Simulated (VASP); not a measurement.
# LiPb3 (I4/mmm) in VASP: single point with r2SCAN

Aim: the single point of LiPb3 with r2SCAN.

All numbers are computed with VASP 6.6.1; they aren't measurements. Logs are shortened: lines on timing, memory, paths and dates and some standing lists are left out, and cuts for length are marked.

### 1 The cell of the first run

It takes space group I4/mmm (No. 139, tetragonal). The conventional cell has a = 4.889 Å, b = 4.889 Å, c = 10.004 Å, α = 90.00°, β = 90.00°, γ = 90.00°. Li (site symmetry 4/mmm) has 12 Pb at 3.46 to 3.50 Å within 4.5 Å. Pb (site symmetry -4m2) has 8 Pb at 3.46 to 3.50 Å and 4 Li at 3.50 Å within 4.5 Å. Pb (site symmetry 4/mmm) has 4 Li at 3.46 Å and 8 Pb at 3.50 Å within 4.5 Å.

### 2 Single point, r2SCAN

POSCAR

```
LiPb3
1.0
   -2.4446713136      2.4446713136      5.0021461997
    2.4446713136     -2.4446713136      5.0021461997
    2.4446713136      2.4446713136     -5.0021461997
Li Pb
1 3
Direct
    0.0000000000      0.0000000000      0.0000000000
    0.7500000000      0.2500000000      0.5000000000
    0.2500000000      0.7500000000      0.5000000000
    0.5000000000      0.5000000000      0.0000000000
```

INCAR.step1

```
PREC     = Accurate       # precision mode
ENCUT    = 520            # plane-wave cutoff, eV
ISMEAR   = -1             # smearing method
SIGMA    = 0.1            # smearing width, eV
LREAL    = False          # projectors in reciprocal space
LASPH    = True           # aspherical terms in the spheres
NELM     = 60             # most SCF steps
NBANDS   = 30             # bands
GGA      = PE             # functional
ALGO     = Normal         # electronic algorithm
EDIFF    = 1E-4           # SCF threshold, eV
LWAVE    = True           # write WAVECAR
LCHARG   = False          # write CHGCAR
```

INCAR.step2

```
PREC     = Accurate       # precision mode
ENCUT    = 520            # plane-wave cutoff, eV
EDIFF    = 1E-6           # SCF threshold, eV
ISMEAR   = -1             # smearing method
SIGMA    = 0.1            # smearing width, eV
LREAL    = False          # projectors in reciprocal space
LASPH    = True           # aspherical terms in the spheres
NELM     = 60             # most SCF steps
ALGO     = Normal         # electronic algorithm
ISIF     = 2              # what is computed and relaxed
LWAVE    = False          # write WAVECAR
LCHARG   = False          # write CHGCAR
METAGGA  = R2SCAN         # meta-GGA
LMIXTAU  = True         
NBANDS   = 30             # bands
ISTART   = 1
```

KPOINTS

```
Automatic mesh
0
Gamma
  7 7 7
```

Potentials or basis: VASP PAW PBE potentials, release 64 (Li_sv, Pb_d).

Launch:

```bash
cat potpaw_PBE.64/Li_sv/POTCAR potpaw_PBE.64/Pb_d/POTCAR > POTCAR
cp INCAR.step1 INCAR
mpirun -np 1 vasp_std > vasp.out
cp INCAR.step2 INCAR
mpirun -np 1 vasp_std > vasp.out
```

OUTCAR:

```text
PREC = Accurate
   ENCUT = 520
   EDIFF = 1E-6
   ISMEAR = -1
   LREAL = False
   LASPH = True
   NELM = 60
   ISIF = 2
   METAGGA = R2SCAN
   ISTART = 1

 ion  position               nearest neighbor table
   1  0.000  0.000  0.000-
   2  0.750  0.250  0.500-   3 3.46   3 3.46   3 3.46   3 3.46   4 3.50   4 3.50   4 3.50   4 3.50

   3  0.250  0.750  0.500-   2 3.46   2 3.46   2 3.46   2 3.46   4 3.50   4 3.50   4 3.50   4 3.50

   4  0.500  0.500  0.000-   3 3.50   2 3.50   2 3.50   3 3.50   2 3.50   3 3.50   3 3.50   2 3.50

  LATTYP: Found a body centered tetragonal cell.
 ALAT       =     4.8893426272
 C/A-ratio  =     2.0461426335

  Lattice vectors:

 A1 = (  -2.4446713136,   2.4446713136,   5.0021461997)
 A2 = (   2.4446713136,  -2.4446713136,   5.0021461997)
 A3 = (   2.4446713136,   2.4446713136,  -5.0021461997)

Analysis of symmetry for initial positions (statically):
=====================================================================
 Subroutine PRICEL returns:
 Original cell was already a primitive cell.

 Routine SETGRP: Setting up the symmetry group for a
 body centered tetragonal supercell.

 Subroutine GETGRP returns: Found 16 space group operations
 (whereof 16 operations were pure point group operations)
 out of a pool of 16 trial point group operations.

The static configuration has the point symmetry D_4h.

Analysis of symmetry for dynamics (positions and initial velocities):
=====================================================================
 Subroutine PRICEL returns:
 Original cell was already a primitive cell.

 Routine SETGRP: Setting up the symmetry group for a
 body centered tetragonal supercell.

 Subroutine GETGRP returns: Found 16 space group operations
 (whereof 16 operations were pure point group operations)
 out of a pool of 16 trial point group operations.

The dynamic configuration has the point symmetry D_4h.

 Subroutine INISYM returns: Found 16 space group operations
 (whereof 16 operations are pure point group operations),
 and found     1 'primitive' translations

----------------------------------------------------------------------------------------

                                     Primitive cell

  volume of cell :     119.5797

  direct lattice vectors                    reciprocal lattice vectors
    -2.444671314  2.444671314  5.002146200     0.000000000  0.204526472  0.099957094
     2.444671314 -2.444671314  5.002146200     0.204526472  0.000000000  0.099957094
     2.444671314  2.444671314 -5.002146200     0.204526472  0.204526472  0.000000000

  length of vectors
     6.080649823  6.080649823  6.080649823     0.227645555  0.227645555  0.289244111

  position of ions in fractional coordinates (direct lattice)
     0.000000000  0.000000000  0.000000000
     0.750000000  0.250000000  0.500000000
     0.250000000  0.750000000  0.500000000
     0.500000000  0.500000000  0.000000000

  ion indices of the primitive-cell ions
   primitive index   ion index
                 1           1
                 2           2
                 3           3
                 4           4

----------------------------------------------------------------------------------------

 KPOINTS: Automatic mesh

Automatic generation of k-mesh.
 Grid dimensions read from file:
 generate k-points for:    7    7    7

 Generating k-lattice:

  Cartesian coordinates                     Fractional coordinates (reciprocal lattice)
     0.000000000  0.029218067  0.014279585     0.142857143  0.000000000  0.000000000
     0.029218067  0.000000000  0.014279585     0.000000000  0.142857143  0.000000000
     0.029218067  0.029218067  0.000000000     0.000000000  0.000000000  0.142857143

  Length of vectors
     0.032520794  0.032520794  0.041320587

  Shift w.r.t. Gamma in fractional coordinates (k-lattice)
     0.000000000  0.000000000  0.000000000

 Subroutine IBZKPT returns following result:
 ===========================================

 Found     40 irreducible k-points:

 Following reciprocal coordinates:
            Coordinates               Weight
  0.000000  0.000000  0.000000      1.000000
  0.142857  0.000000  0.000000      8.000000
  0.285714  0.000000  0.000000      8.000000
  0.428571  0.000000  0.000000      8.000000
  0.142857  0.142857  0.000000      8.000000
  0.285714  0.142857  0.000000     16.000000
[... 16 lines left out ...]
 -0.142857  0.285714  0.142857      8.000000
 -0.428571  0.428571  0.142857      8.000000
 [... further k-points ...]
   k-points           NKPTS =     40   k-points in BZ     NKDIM =     40   number of bands    NBANDS=     30
   number of dos      NEDOS =    301   number of ions     NIONS =      4
   total plane-waves  NPLWV = 110592
   dimension x,y,z NGX =    48 NGY =   48 NGZ =   48
   dimension x,y,z NGXF=    96 NGYF=   96 NGZF=   96
   ions per type =               1   3
   NGX,Y,Z   is equivalent  to a cutoff of  13.12, 13.12, 13.12 a.u.
   NGXF,Y,Z  is equivalent  to a cutoff of  26.25, 26.25, 26.25 a.u.
 SYSTEM =  unknown system
   PREC   = accura    normal or accurate (medium, high low for compatibility)
   ISTART =      1    job   : 0-new  1-cont  2-samecut
   ICHARG =      0    charge: 1-file 2-atom 10-const
   ISPIN  =      1    spin polarized calculation?
   LNONCOLLINEAR =      F non collinear calculations
   LSORBIT =      F    spin-orbit coupling
   LASPH  =      T    aspherical Exc in radial PAW
   ENCUT  =  520.0 eV  38.22 Ry    6.18 a.u.  11.31 11.31 11.31*2*pi/ulx,y,z
   NELM   =     60;   NELMIN=  2; NELMDL=  0     # of ELM steps
   EDIFF  = 0.1E-05   stopping-criterion for ELM
   LREAL  =      F    real-space projection
   EDIFFG = 0.1E-04   stopping-criterion for IOM
   NSW    =      0    number of steps for IOM
   IBRION =     -1    ionic relax: 0-MD 1-quasi-New 2-CG
   NFREE  =      0    steps in history (QN), initial steepest desc. (CG)
   ISIF   =      2    stress and relaxation
   ISYM   =      2    0-nonsym 1-usesym 2-fastsym
   POTIM  = 0.5000    time-step for ionic-motion
   TEBEG  =    0.0;   TEEND  =   0.0 temperature during run
   PSTRESS=    0.0 pullay stress
   NELECT =      45.0000    total number of electrons
   NUPDOWN=      -1.0000    fix difference up-down
   EMIN   =  10.00;   EMAX   =-10.00  energy-range for DOS
   EFERMI =   0.00;   METHOD = LEGACY
   ISMEAR =    -1;   SIGMA  =   0.10  broadening in eV -4-tet -1-fermi 0-gaus
   EFERMI_NEDOS =   21; number of points for ismear=-14 and -15
   IALGO  =     38    algorithm
   IMIX   =      4    mixing-type and parameters
     AMIX     =   0.40;   BMIX     =  1.00
     AMIX_MAG =   1.60;   BMIX_MAG =  1.00
  volume/ion in A,a.u.               =      29.89       201.74
  Fermi-wavevector in a.u.,A,eV,Ry     =   1.181934  2.233531 19.006903  1.396968
  Thomas-Fermi vector in A             =   2.318198
   LORBIT       =      0    0 simple, 1 ext, 2 COOP (PROOUT), +10 PAW based schemes
   METAGGA = R2SCAN    functional components
   LHFCALC =     F    Hartree Fock is set to
   AEXX    =    0.0000 exact exchange contribution
   IVDW    =     0    specifies the selected vdW correction
   LEPSILON=     F    determine dielectric tensor
   LRPA    =     F    only Hartree local field effects (RPA)
 non-spin polarized calculation
  energy-cutoff  :      520.00
  volume of cell :      119.58
 maximum number of plane-waves:      3241
 NGX is ok and might be reduce to    48
   NGX = 23   NGY = 23   NGZ = 23

 number of electron      45.0000007 magnetization

 Free energy of the ion-electron system (eV)
  ---------------------------------------------------
  ext. energy  EPLUGINS =         0.00000000
  ---------------------------------------------------
  free energy    TOTEN  =      -171.77515305 eV

  energy without entropy =     -171.72260227  energy(sigma->0) =     -171.74887766

 E-fermi :   5.4029     XC(G=0):  -9.9255

 val. band max:        5.3807827963   @ k =   0.1429   0.1429   0.0000
 cond. band min:       5.4227566915   @ k =   0.0000   0.0000   0.0000
 fundamental gap:      0.0419738952
 Fermi energy:         5.4029270987

 k-point     1 :       0.0000    0.0000    0.0000
  band No.  band energies     occupation
      1     -43.8568      2.00000
      2     -12.3413      2.00000
      3     -12.2315      2.00000
      4     -12.2079      2.00000
      5     -12.1997      2.00000
      6     -12.1997      2.00000
[... 22 lines left out ...]
     29       9.1495      0.00000
     30      12.7761      0.00000

 k-point     2 :       0.1429    0.0000    0.0000
  band No.  band energies     occupation
      1     -43.8568      2.00000
      2     -12.3196      2.00000
      3     -12.2341      2.00000
      4     -12.2160      2.00000
      5     -12.2092      2.00000
      6     -12.1820      2.00000
[... 22 lines left out ...]
     29       8.9938      0.00000
     30      13.3607      0.00000

 k-point     3 :       0.2857    0.0000    0.0000
  band No.  band energies     occupation
      1     -43.8568      2.00000
      2     -12.2601      2.00000
      3     -12.2404      2.00000
      4     -12.2397      2.00000
      5     -12.1780      2.00000
      6     -12.1676      2.00000
[... 22 lines left out ...]
     29      10.4804      0.00000
     30      11.9017      0.00000

 k-point     4 :       0.4286    0.0000    0.0000
  band No.  band energies     occupation
      1     -43.8568      2.00000
      2     -12.2570      2.00000
      3     -12.2352      2.00000
      4     -12.1729      2.00000
      5     -12.1662      2.00000
      6     -12.1307      2.00000
[... 22 lines left out ...]
     29      10.5987      0.00000
     30      10.6109      0.00000

 k-point     5 :       0.1429    0.1429    0.0000
  band No.  band energies     occupation
      1     -43.8568      2.00000
      2     -12.3035      2.00000
      3     -12.2528      2.00000
      4     -12.2237      2.00000
      5     -12.2037      2.00000
      6     -12.1742      2.00000
[... 22 lines left out ...]
     29       9.6812      0.00000
     30      11.6564      0.00000
[... 526 lines left out ...]
     29      11.5373      0.00000
     30      12.0553      0.00000

 k-point    22 :      -0.2857    0.2857    0.1429
  band No.  band energies     occupation
      1     -43.8568      2.00000
      2     -12.2373      2.00000
      3     -12.2212      2.00000
      4     -12.1910      2.00000
      5     -12.1747      2.00000
      6     -12.1576      2.00000
[... 22 lines left out ...]
     29      10.7736      0.00000
     30      12.0016      0.00000

 k-point    23 :      -0.1429    0.2857    0.1429
  band No.  band energies     occupation
      1     -43.8568      2.00000
      2     -12.2454      2.00000
      3     -12.2174      2.00000
      4     -12.1829      2.00000
      5     -12.1794      2.00000
      6     -12.1392      2.00000
[... 22 lines left out ...]
     29      11.4796      0.00000
     30      11.6429      0.00000

 k-point    24 :      -0.4286    0.4286    0.1429
  band No.  band energies     occupation
      1     -43.8568      2.00000
      2     -12.2410      2.00000
      3     -12.2130      2.00000
      4     -12.2108      2.00000
      5     -12.2024      2.00000
      6     -12.1860      2.00000
[... 22 lines left out ...]
     29      10.6077      0.00000
     30      12.6590      0.00000

 [... further k-points ...]
[... 5 lines left out ...]
  --------------------------------------------------------------------------------------
  -------------------------------------------------------------------------------------
  Total       -1.6733624     -1.6733624     -1.8028856      0.0000000      0.0000000      0.0000000
  in kB      -22.4203948    -22.4203948    -24.1558004      0.0000000      0.0000000      0.0000000
  external PRESSURE =     -22.9988633 kB  Pullay stress =       0.0000000 kB

 VOLUME and BASIS-vectors are now :
 -----------------------------------------------------------------------------
  energy-cutoff  :      520.00
  volume of cell :      119.58
      direct lattice vectors                 reciprocal lattice vectors
    -2.444671314  2.444671314  5.002146200     0.000000000  0.204526472  0.099957094
     2.444671314 -2.444671314  5.002146200     0.204526472  0.000000000  0.099957094
     2.444671314  2.444671314 -5.002146200     0.204526472  0.204526472  0.000000000

 POSITION                                       TOTAL-FORCE (eV/Angst)
 -----------------------------------------------------------------------------------
      0.00000      0.00000      0.00000        -0.000000     -0.000000     -0.000000
      0.00000      2.44467      2.50107        -0.000000      0.000000      0.000000
      2.44467      0.00000      2.50107         0.000000     -0.000000     -0.000000
      0.00000      0.00000      5.00215        -0.000000     -0.000000     -0.000000
 -----------------------------------------------------------------------------------
    total drift:                                0.000000     -0.000000      0.000000

  FREE ENERGIE OF THE ION-ELECTRON SYSTEM (eV)
  ---------------------------------------------------
  free  energy   TOTEN  =      -171.7751530506 eV

  energy  without entropy=     -171.7226022656  energy(sigma->0) =     -171.74887766
```

Run time: 20 min. Hardware: 1 thread of Oxide Virtual Turin-like, shared host; peak memory 0.39 GiB.

Results:

```
Free energy            : -171.7752 eV
Band gap on the k mesh : zero (an odd number of electrons rules out a gap without spin polarisation)
```

Caveat: the cutoff is under 1.25 times the usual one of these potentials, so pressure, stress and relaxed cells hold a basis-set (Pulay) error; the PAW data sets were made with another functional, which shifts forces and pressure a little; spin-orbit coupling is left out, which moves the levels of the heavy elements.
